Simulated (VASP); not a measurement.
A run of VASP 6.6.1:

The input INCAR:

```
PREC = Accurate ; ENCUT = 520
EDIFF = 1E-7 ; ISMEAR = -1
SIGMA = 0.05 ; LREAL = F
LASPH = T ; NELM = 100
ALGO = Normal ; ISIF = 2
LWAVE = F ; LCHARG = T
LDIPOL = T ; IDIPOL = 3
DIPOL = 0.5 0.5 0.500 ; GGA = PE
LELF = T ; LVHAR = T
LVACPOTAV = T ; NBANDS = 60
```

KPOINTS

```
Automatic mesh
0
Gamma
  6 6 1
```

File POSCAR:

```
BaIF
1.0
    4.6540000000      0.0000000000      0.0000000000
    0.0000000000      4.6540000000      0.0000000000
    0.0000000000      0.0000000000     28.5003672000
I Ba F
4 4 4
Direct
    0.5000000000      0.0000000000      0.2631545042
    0.0000000000      0.5000000000      0.4574806741
    0.5000000000      0.0000000000      0.5425193259
    0.0000000000      0.5000000000      0.7368454958
    0.0000000000      0.5000000000      0.3127138236
    0.5000000000      0.0000000000      0.4079213548
    0.0000000000      0.5000000000      0.5920786452
    0.5000000000      0.0000000000      0.6872861764
    0.0000000000      0.0000000000      0.3603175892
    0.5000000000      0.5000000000      0.3603175892
    0.0000000000      0.0000000000      0.6396824108
    0.5000000000      0.5000000000      0.6396824108
```

Potentials or basis: VASP PAW PBE potentials, release 64 (I, Ba_sv, F).

The run is started by

```console
$ cat potpaw_PBE.64/I/POTCAR potpaw_PBE.64/Ba_sv/POTCAR potpaw_PBE.64/F/POTCAR > POTCAR
$ mpirun -np 1 vasp_std > vasp.out
```

Hardware: 1 thread of Intel(R) Xeon(R) 6975P-C (Granite Rapids), with other jobs on the host.

Estimate the wall time of this run.

It took 6.8 min on 1 thread of Intel(R) Xeon(R) 6975P-C (Granite Rapids), with other jobs on the host, peak memory 0.75 GiB. Counts: scf iterations 26, k points 10.
